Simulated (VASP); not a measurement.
**Which native defect does DyMg3 form most easily?**

Aim: formation energies of the vacancies and antisites of DyMg3, in the two limits of its composition. The start is a cell from a database of measured crystal structures.

Main program and level: VASP 6.6.1; PBEsol, 4f electrons in the core; plane waves and PAW (Dy_3, Mg), in the first sound run; inputs show where later runs differ.

This is a report of a sequence of runs, with most program output left out.

## 1. The host crystal

It takes space group Fm-3m (No. 225, cubic). Conventional cell: a = 7.267 Å, b = 7.267 Å, c = 7.267 Å, α = 90.00°, β = 90.00°, γ = 90.00°. Dy has 8 Mg at 3.15 Å nearest. Nearest to Mg lie 4 Dy at 3.15 Å and 4 Mg at 3.15 Å. Mg has 8 Mg at 3.15 Å nearest. Farther neighbours are not listed.

## 2. The host at zero pressure

First cell and atoms are relaxed at a raised cutoff, so that later runs start from this functional's own cell.

INCAR

```
SYSTEM = DyMg3
PREC = Accurate
ENCUT = 350
EDIFF = 1E-06
NELM = 120
ISMEAR = 1
SIGMA = 0.15
LREAL = .FALSE.
ALGO = Normal
GGA = PS
NBANDS = 13
LORBIT = 11
LWAVE = .FALSE.
LCHARG = .FALSE.
KPAR = 8
IBRION = 2
NSW = 40
ISIF = 3
EDIFFG = -0.02
POTIM = 0.4
```

POSCAR

```
DyMg3
1.0
    0.0000000000      3.6335000000      3.6335000000
    3.6335000000      0.0000000000      3.6335000000
    3.6335000000      3.6335000000      0.0000000000
Dy Mg
1 3
Direct
    0.0000000000      0.0000000000      0.0000000000
    0.7500000000      0.7500000000      0.7500000000
    0.2500000000      0.2500000000      0.2500000000
    0.5000000000      0.5000000000      0.5000000000
```

KPOINTS

```
Automatic mesh
0
Gamma
6 6 6
0 0 0
```

Potentials, in the order of the species: Dy_3 and Mg (PBE family, release 64).

Launch:

```sh
$ mpirun -np 8 vasp_std
```

It took 7 s on 8 MPI ranks of AMD EPYC 7R43, shared host; peak memory 1.3 GiB; 50 s of CPU time.

The data set Dy_3 holds the 4f electrons frozen in the core, so no f bands or f moments appear. This run has no spin polarisation. Its electron count is odd, so without a moment it is a metal by construction. The k-mesh is coarse for a metal. The PAW data sets were made with PBE, which is usual practice but a small mismatch for other functionals. The run keeps the 48 symmetry operations of its start, so it cannot find a distortion of lower symmetry.

Relaxation path:

| step | energy less that of the first step (eV) | largest force (eV/Å) | pressure (GPa) | volume (Å³) |
| --- | --- | --- | --- | --- |
| 1 | 0.0000 | 0.0000 | -0.48 | 95.94 |
| 2 | -0.0015 | 0.0000 | -0.12 | 95.14 |

| conventional cell, symmetrised | before | after | change |
| --- | --- | --- | --- |
| a (Å) | 7.267 | 7.247 | -0.3 % |
| b (Å) | 7.267 | 7.247 | -0.3 % |
| c (Å) | 7.267 | 7.247 | -0.3 % |
| volume (Å³/atom) | 23.99 | 23.79 | -0.8 % |

Final coordinates:

```cif
data_structure
_symmetry_space_group_name_H-M 'P 1'
_symmetry_Int_Tables_number 1
_cell_length_a 5.1243
_cell_length_b 5.1243
_cell_length_c 5.1243
_cell_angle_alpha 60.000
_cell_angle_beta 60.000
_cell_angle_gamma 60.000
_cell_volume 95.14
loop_
_atom_site_label
_atom_site_type_symbol
_atom_site_fract_x
_atom_site_fract_y
_atom_site_fract_z
_atom_site_occupancy
Dy1 Dy 0.00000 0.00000 0.00000 1
Mg2 Mg 0.75000 0.75000 0.75000 1
Mg3 Mg 0.25000 0.25000 0.25000 1
Mg4 Mg 0.50000 0.50000 0.50000 1
```

This step gave:

| Property | Result |
| --- | --- |
| electronic cycles | 17 |
| electrons | 15 |
| free energy (TOTEN) | -10.44 eV |
| energy at zero smearing | -10.44 eV |
| Fermi energy | 2.844 eV |
| labelled metallic, from the levels on this mesh | yes |

The run ended after 2 ionic steps, 0.002 eV below its first step, once forces and stress met EDIFFG = -0.02.

## 3. The supercell without the defect

System of this step: DyMg3. Symmetry: Fm-3m, No. 225, cubic system. Conventional cell: a = 7.247 Å, b = 7.247 Å, c = 7.247 Å, α = 90.00°, β = 90.00°, γ = 90.00°. Nearest to Dy lie 8 Mg at 3.14 Å. Nearest to Mg lie 4 Dy at 3.14 Å and 4 Mg at 3.14 Å. Mg has 8 Mg at 3.14 Å nearest. Farther neighbours are not listed.

The same cell, mesh and cutoff without the defect give the energy to subtract and, in a gapped host, the band edges to count from, so that most errors cancel.

INCAR

```
SYSTEM = DyMg3
PREC = Normal
ENCUT = 300
EDIFF = 1E-05
NELM = 120
ISMEAR = 1
SIGMA = 0.2
LREAL = Auto
ALGO = Fast
GGA = PS
LORBIT = 11
LWAVE = .FALSE.
LCHARG = .FALSE.
KPAR = 4
NCORE = 2
```

POSCAR

```
DyMg3
1.0
    0.0000000000      7.2468013818      7.2468013818
    7.2468013818      0.0000000000      7.2468013818
    7.2468013818      7.2468013818      0.0000000000
Dy Mg
8 24
Direct
    0.0000000000      0.0000000000      0.0000000000
    0.0000000000      0.0000000000      0.5000000000
    0.0000000000      0.5000000000      0.0000000000
    0.0000000000      0.5000000000      0.5000000000
    0.5000000000      0.0000000000      0.0000000000
    0.5000000000      0.0000000000      0.5000000000
    0.5000000000      0.5000000000      0.0000000000
    0.5000000000      0.5000000000      0.5000000000
    0.3750000000      0.3750000000      0.3750000000
    0.3750000000      0.3750000000      0.8750000000
    0.3750000000      0.8750000000      0.3750000000
    0.3750000000      0.8750000000      0.8750000000
    0.8750000000      0.3750000000      0.3750000000
    0.8750000000      0.3750000000      0.8750000000
    0.8750000000      0.8750000000      0.3750000000
    0.8750000000      0.8750000000      0.8750000000
    0.1250000000      0.1250000000      0.1250000000
    0.1250000000      0.1250000000      0.6250000000
    0.1250000000      0.6250000000      0.1250000000
    0.1250000000      0.6250000000      0.6250000000
    0.6250000000      0.1250000000      0.1250000000
    0.6250000000      0.1250000000      0.6250000000
    0.6250000000      0.6250000000      0.1250000000
    0.6250000000      0.6250000000      0.6250000000
    0.2500000000      0.2500000000      0.2500000000
    0.2500000000      0.2500000000      0.7500000000
    0.2500000000      0.7500000000      0.2500000000
    0.2500000000      0.7500000000      0.7500000000
    0.7500000000      0.2500000000      0.2500000000
    0.7500000000      0.2500000000      0.7500000000
    0.7500000000      0.7500000000      0.2500000000
    0.7500000000      0.7500000000      0.7500000000
```

KPOINTS

```
Automatic mesh
0
Gamma
3 3 3
0 0 0
```

Launch:

```sh
$ mpirun -np 8 vasp_std
```

Wall time 22 s (8 MPI ranks); peak memory 1.9 GiB.

This step gave:

```
electronic cycles       : 14
electrons               : 120
free energy (TOTEN)     : -83.4999 eV
energy at zero smearing : -83.5017 eV
Fermi energy            : 2.845 eV
```

The host is treated as a metal, as its relaxation found a gap under 0.3 eV or none, and only the neutral defect is run.

## 4. Reference Dy

This step: PBEsol, 4f electrons in the core; plane waves and PAW (Dy_3) (VASP 6.6.1).

System of this step: Dy. Symmetry: P6_3/mmc, No. 194, hexagonal system. Conventional cell: a = 3.590 Å, b = 3.590 Å, c = 5.647 Å, α = 90.00°, β = 90.00°, γ = 120.00°. Nearest to Dy lie 12 Dy at 3.50 to 3.59 Å.

The reference for Dy is its crystal, relaxed at the cutoff of the large cell.

INCAR

```
SYSTEM = Dy
PREC = Normal
ENCUT = 300
EDIFF = 1E-05
NELM = 120
ISMEAR = 1
SIGMA = 0.1
LREAL = Auto
ALGO = Fast
GGA = PS
NBANDS = 15
LORBIT = 11
LWAVE = .FALSE.
LCHARG = .FALSE.
KPAR = 8
IBRION = 2
NSW = 25
ISIF = 3
EDIFFG = -0.02
POTIM = 0.4
```

POSCAR

```
Dy
1.0
    3.5900000000      0.0000000000      0.0000000000
   -1.7950000000      3.1090311996      0.0000000000
    0.0000000000      0.0000000000      5.6470700000
Dy
2
Direct
    0.0000000000      0.0000000000      0.0000000000
    0.3333333333      0.6666666667      0.5000000000
```

KPOINTS

```
Automatic mesh
0
Gamma
9 9 5
0 0 0
```

The projector-augmented-wave data sets are Dy_3 (PBE family, release 64).

Launch:

```sh
$ mpirun -np 8 vasp_std
```

Wall time 9.8 s (8 MPI ranks); peak memory 0.79 GiB; 72 s of CPU time.

The run keeps the 24 symmetry operations of its start, so it cannot find a distortion of lower symmetry.

Relaxation path:

| step | energy less that of the first step (eV) | largest force (eV/Å) | pressure (GPa) | volume (Å³) |
| --- | --- | --- | --- | --- |
| 1 | 0.0000 | 0.0000 | -2.16 | 63.03 |
| 2 | -0.0235 | 0.0000 | -0.19 | 59.98 |
| 3 | -0.0237 | 0.0000 | -0.02 | 59.75 |
| 4 | -0.0237 | 0.0000 | 0.00 | 59.69 |
| 5 | -0.0237 | 0.0000 | 0.04 | 59.62 |
| 6 | -0.0238 | 0.0000 | 0.05 | 59.61 |
| 7 | -0.0238 | 0.0000 | 0.06 | 59.59 |

| conventional cell, symmetrised | before | after | change |
| --- | --- | --- | --- |
| a (Å) | 3.590 | 3.520 | -1.9 % |
| b (Å) | 3.590 | 3.520 | -1.9 % |
| c (Å) | 5.647 | 5.552 | -1.7 % |
| volume (Å³/atom) | 31.51 | 29.80 | -5.4 % |

Final coordinates:

```
Dy
1.0
     3.52045    0.00000    0.00000
    -1.76023    3.04880    0.00000
     0.00000    0.00000    5.55235
Dy
2
Direct
  0.00000 0.00000 0.00000
  0.33333 0.66667 0.50000
```

Numbers from this step:

* electronic cycles: 41
* electrons: 18
* free energy (TOTEN): -9.934 eV
* energy at zero smearing: -9.936 eV
* Fermi energy: 3.283 eV

The run ended after 7 ionic steps, 0.024 eV below its first step, once forces and stress met EDIFFG = -0.02.

Energy at zero smearing: -9.93580 eV.

## 5. Reference Mg

This step: PBEsol; plane waves and PAW (Mg) (VASP 6.6.1).

System of this step: Mg. The structure is hexagonal, space group P6_3/mmc (No. 194). Conventional cell: a = 3.210 Å, b = 3.210 Å, c = 5.213 Å, α = 90.00°, β = 90.00°, γ = 120.00°. Nearest to Mg lie 12 Mg at 3.20 to 3.21 Å.

The reference for Mg is its crystal, relaxed at the cutoff of the large cell.

Changes to INCAR since step 4:

```diff
@@ -1,2 +1,2 @@
-SYSTEM = Dy
+SYSTEM = Mg
 PREC = Normal
@@ -10,3 +10,3 @@
 GGA = PS
-NBANDS = 15
+NBANDS = 8
 LORBIT = 11
```

POSCAR

```
Mg
1.0
    3.2100000000      0.0000000000      0.0000000000
   -1.6050000000      2.7799415461      0.0000000000
    0.0000000000      0.0000000000      5.2130400000
Mg
2
Direct
    0.0000000000      0.0000000000      0.0000000000
    0.3333333333      0.6666666667      0.5000000000
```

KPOINTS

```
Automatic mesh
0
Gamma
10 10 5
0 0 0
```

PAW data sets: Mg (PBE family, release 64).

Launch:

```sh
$ mpirun -np 8 vasp_std
```

It took 4.2 s on 8 MPI ranks; peak memory 0.63 GiB; 27 s of CPU time.

Step by step:

| step | energy less that of the first step (eV) | largest force (eV/Å) | pressure (GPa) | volume (Å³) |
| --- | --- | --- | --- | --- |
| 1 | 0.0000 | 0.0000 | -1.16 | 46.52 |
| 2 | -0.0062 | 0.0000 | -0.49 | 45.61 |
| 3 | -0.0086 | 0.0000 | 0.45 | 44.52 |
| 4 | -0.0110 | 0.0000 | 0.61 | 44.35 |
| 5 | -0.0110 | 0.0000 | 0.61 | 44.35 |
| 6 | -0.0123 | 0.0000 | 0.13 | 44.89 |

| conventional cell, symmetrised | before | after | change |
| --- | --- | --- | --- |
| a (Å) | 3.210 | 3.140 | -2.2 % |
| b (Å) | 3.210 | 3.140 | -2.2 % |
| c (Å) | 5.213 | 5.258 | +0.9 % |
| volume (Å³/atom) | 23.26 | 22.44 | -3.5 % |

Final coordinates:

```
Mg
1.0
     3.13987    0.00000    0.00000
    -1.56994    2.71921    0.00000
     0.00000    0.00000    5.25755
Mg
2
Direct
  0.00000 0.00000 0.00000
  0.33333 0.66667 0.50000
```

This step gave:

| Quantity | Value |
| --- | --- |
| electronic cycles | 27 |
| electrons | 4 |
| free energy (TOTEN) | -3.442 eV |
| energy at zero smearing | -3.442 eV |
| Fermi energy | 2.751 eV |

The run ended after 6 ionic steps, 0.012 eV below its first step, once forces and stress met EDIFFG = -0.02.

The edges of the cell as typed change unequally, by -2.2 to +0.9 %. In a metal that hangs on the k mesh, which was not refined here; the energy is less touched by it than the shape.

Energy at zero smearing: -3.44165 eV.

## 6. The defect cell, 31 atoms, defect Mg vacancy

This step: PBEsol, 4f electrons in the core; plane waves and PAW (Dy_3, Mg) (VASP 6.6.1).

System of this step: Dy8Mg23. The cell holds 31 atoms: 8 Dy and 23 Mg. Its edges and angles: a = 10.249 Å, b = 10.249 Å, c = 10.249 Å, α = 60.0°, β = 60.0°, γ = 60.0°. It derives from DyMg3. Nearest the centre at fractional (0.375, 0.375, 0.375): Dy4 at 3.14 Å, Dy6 at 3.14 Å, Dy7 at 3.14 Å, Mg24 at 3.14 Å, Mg26 at 3.14 Å, Mg28 at 3.14 Å, Mg25 at 3.14 Å, Dy8 at 3.14 Å.

The host is treated as a metal, since its gap is under 0.3 eV or closed. The run keeps 24 symmetry operations, which cuts the number of k-points but bars distortions that break them. The atoms relax at the host's fixed cell.

INCAR

```
SYSTEM = Dy8Mg23
PREC = Normal
ENCUT = 300
EDIFF = 1E-05
NELM = 120
ISMEAR = 1
SIGMA = 0.2
LREAL = Auto
ALGO = Fast
GGA = PS
LORBIT = 11
LWAVE = .FALSE.
LCHARG = .TRUE.
KPAR = 4
NCORE = 2
IBRION = 2
NSW = 50
ISIF = 2
EDIFFG = -0.03
POTIM = 0.4
MAXMIX = 40
ISYM = 2
```

POSCAR

```
Dy8Mg23
1.0
    0.0000000000      7.2468013818      7.2468013818
    7.2468013818      0.0000000000      7.2468013818
    7.2468013818      7.2468013818      0.0000000000
Dy Mg
8 23
Direct
    0.0000000000      0.0000000000      0.0000000000
    0.0000000000      0.0000000000      0.5000000000
    0.0000000000      0.5000000000      0.0000000000
    0.0000000000      0.5000000000      0.5000000000
    0.5000000000      0.0000000000      0.0000000000
    0.5000000000      0.0000000000      0.5000000000
    0.5000000000      0.5000000000      0.0000000000
    0.5000000000      0.5000000000      0.5000000000
    0.3750000000      0.3750000000      0.8750000000
    0.3750000000      0.8750000000      0.3750000000
    0.3750000000      0.8750000000      0.8750000000
    0.8750000000      0.3750000000      0.3750000000
    0.8750000000      0.3750000000      0.8750000000
    0.8750000000      0.8750000000      0.3750000000
    0.8750000000      0.8750000000      0.8750000000
    0.1250000000      0.1250000000      0.1250000000
    0.1250000000      0.1250000000      0.6250000000
    0.1250000000      0.6250000000      0.1250000000
    0.1250000000      0.6250000000      0.6250000000
    0.6250000000      0.1250000000      0.1250000000
    0.6250000000      0.1250000000      0.6250000000
    0.6250000000      0.6250000000      0.1250000000
    0.6250000000      0.6250000000      0.6250000000
    0.2500000000      0.2500000000      0.2500000000
    0.2500000000      0.2500000000      0.7500000000
    0.2500000000      0.7500000000      0.2500000000
    0.2500000000      0.7500000000      0.7500000000
    0.7500000000      0.2500000000      0.2500000000
    0.7500000000      0.2500000000      0.7500000000
    0.7500000000      0.7500000000      0.2500000000
    0.7500000000      0.7500000000      0.7500000000
```

KPOINTS

```
Automatic mesh
0
Gamma
3 3 3
0 0 0
```

Potentials, in the order of the species: Dy_3 and Mg (PBE family, release 64).

Launch:

```sh
$ mpirun -np 8 vasp_std
```

Elapsed: 2.8 min, on 8 MPI ranks; peak memory 2 GiB; 22 min of CPU time.

Relaxation path:

| step | energy less that of the first step (eV) | largest force (eV/Å) |
| --- | --- | --- |
| 1 | 0.0000 | 0.3038 |
| 2 | -0.0174 | 0.2752 |
| 3 | -0.0616 | 0.2074 |
| 4 | -0.1146 | 0.1116 |
| 5 | -0.0869 | 0.2574 |
| 6 | -0.1246 | 0.1649 |
| 7 | -0.1513 | 0.0955 |
| 8 | -0.1586 | 0.0777 |
| 9 | -0.1671 | 0.0580 |
| 10 | -0.1727 | 0.0335 |
| 11 | -0.1735 | 0.0278 |

The atoms that moved most (Å):

| atom | dx | dy | dz | length |
| --- | --- | --- | --- | --- |
| Dy4 | -0.139 | 0.139 | 0.139 | 0.240 |
| Dy6 | 0.139 | -0.139 | 0.139 | 0.240 |
| Dy7 | 0.139 | 0.139 | -0.139 | 0.240 |
| Dy8 | -0.139 | -0.139 | -0.139 | 0.240 |
| Mg21 | 0.000 | 0.079 | 0.000 | 0.079 |
| Mg22 | 0.000 | 0.000 | 0.079 | 0.079 |
| Mg19 | 0.079 | 0.000 | 0.000 | 0.079 |
| Mg17 | 0.000 | 0.000 | -0.079 | 0.079 |

The relaxed structure:

```xyz
31
Lattice="0.0000 7.2468 7.2468 7.2468 0.0000 7.2468 7.2468 7.2468 0.0000" Properties=species:S:1:pos:R:3 pbc="T T T"
Dy    0.0346    0.0346    0.0346
Dy    3.5888    3.5888    0.0346
Dy    3.5888    0.0346    3.5888
Dy    7.1080    3.7622    3.7622
Dy    0.0346    3.5888    3.5888
Dy    3.7622    7.1080    3.7622
Dy    3.7622    3.7622    7.1080
Dy    7.1080    7.1080    7.1080
Mg    9.0585    9.0585    5.5000
Mg    9.0585    5.5000    9.0585
Mg   12.6170    9.0585    9.0585
Mg    5.5000    9.0585    9.0585
Mg    9.0585   12.6170    9.0585
Mg    9.0585    9.0585   12.6170
Mg   12.6819   12.6819   12.6819
Mg    1.8117    1.8117    1.8117
Mg    5.4351    5.4351    1.7322
Mg    5.4351    1.7322    5.4351
Mg    9.1380    5.4351    5.4351
Mg    1.7322    5.4351    5.4351
Mg    5.4351    9.1380    5.4351
Mg    5.4351    5.4351    9.1380
Mg    9.0585    9.0585    9.0585
Mg    3.6330    3.6330    3.6330
Mg    7.2372    7.2372    3.6330
Mg    7.2372    3.6330    7.2372
Mg   10.8668    7.2502    7.2502
Mg    3.6330    7.2372    7.2372
Mg    7.2502   10.8668    7.2502
Mg    7.2502    7.2502   10.8668
Mg   10.8668   10.8668   10.8668
```

This step gave:

```yaml
electronic_cycles: 125
electrons: 118
free_energy_toten: -80.5383 eV
energy_at_zero_smearing: -80.5255 eV
fermi_energy: 2.658 eV
```

Valence density in the ac plane at fractional y = 0.375, through the centre, with atoms of Mg within 0.45 Å of it. It is the smooth field of the valence electrons, not physical close to the nuclei.

Values in e/Å³, 13 rows by 16 columns, each cell a mean:
```
0.15 0.19 0.13 0.11 0.09 0.07 0.08 0.10 0.12 0.14 0.11 0.10 0.09 0.07 0.09 0.11
0.10 0.10 0.09 0.10 0.10 0.05 0.03 0.08 0.10 0.09 0.09 0.10 0.09 0.04 0.04 0.08
0.10 0.10 0.09 0.10 0.10 0.09 0.07 0.08 0.10 0.10 0.09 0.09 0.10 0.09 0.06 0.08
0.10 0.10 0.10 0.10 0.10 0.10 0.10 0.10 0.10 0.10 0.09 0.09 0.09 0.10 0.10 0.10
0.14 0.11 0.10 0.09 0.09 0.10 0.11 0.14 0.12 0.09 0.09 0.09 0.09 0.09 0.09 0.11
0.37 0.34 0.13 0.08 0.07 0.07 0.10 0.27 0.41 0.19 0.10 0.09 0.10 0.10 0.09 0.14
0.25 0.43 0.21 0.07 0.05 0.04 0.06 0.14 0.39 0.33 0.13 0.10 0.10 0.09 0.10 0.11
0.11 0.13 0.12 0.07 0.04 0.03 0.03 0.05 0.09 0.13 0.11 0.10 0.08 0.04 0.05 0.09
0.10 0.10 0.10 0.08 0.05 0.04 0.03 0.04 0.06 0.08 0.10 0.10 0.10 0.07 0.04 0.08
0.10 0.10 0.10 0.09 0.08 0.06 0.04 0.04 0.06 0.08 0.09 0.10 0.10 0.10 0.10 0.10
0.11 0.09 0.09 0.10 0.10 0.09 0.08 0.11 0.10 0.09 0.10 0.10 0.10 0.09 0.10 0.11
0.28 0.16 0.10 0.10 0.10 0.10 0.11 0.27 0.41 0.20 0.10 0.10 0.10 0.09 0.10 0.19
0.43 0.37 0.14 0.10 0.10 0.10 0.10 0.17 0.40 0.32 0.13 0.10 0.10 0.10 0.10 0.17
```
Columns run along a (10.2 Å), rows up along c (10.2 Å). Atoms in or near the plane, at fractional coordinates: Mg at (0.38, 0.87), Mg at (0.87, 0.38), Mg at (0.87, 0.87).

The run ended after 11 ionic steps, 0.174 eV below its first step, once the forces on the free atoms met EDIFFG = -0.03.

The 8 first neighbours (Dy and Mg) lie 3.14 Å from the site in the perfect crystal and 3.01 Å on average after the relaxation (-4.1 %, spread from 2.90 to 3.12 Å).

## 7. This defect's formation energies, 31 atoms, defect vacancy, element Mg

This step: point defect, PBEsol; plane waves and PAW (VASP 6.6.1).

Derived from the runs above.

This step gave:

```yaml
formation_energy_of_the_neutral_defect: 1.255 eV
host_formation_enthalpy: -0.07683 eV/atom
```

Formation energy:

| formation energy (eV) | largest move (Å) |
| --- | --- |
| 1.255 | 0.2403 |

The formation energy is the energy of the relaxed defect cell less that of the perfect cell, with each removed atom booked to its reference and each added atom taken from it.

References, in eV an atom: Dy -4.968 (crystal P6_3/mmc) and Mg -1.721 (crystal P6_3/mmc). They were run at the supercell's cutoff and functional, without U, and count both elements from their own phases.

The formation energy is 1.255 eV, and the largest move of an atom 0.24 Å.

(Continued in part 2 of 2.)

[Lines on the potential files, build, host, timing and source positions are cut from VASP's logs without a mark.]

[Logs are printed without paths, hosts, clocks, repeated set-up lines and the standing remarks that a program may print on its own settings, such as how far it seeks lower states.]

[Hosts, paths, dates, database ids (printed as entryN), source tags and the programs' standing remarks are cut or masked in the printed files.]

[In band tables of VASP the shares of atoms and orbitals are scaled to a sum of 1 inside the atoms' spheres.]

[Runs that stopped without an error message from VASP are left out.]
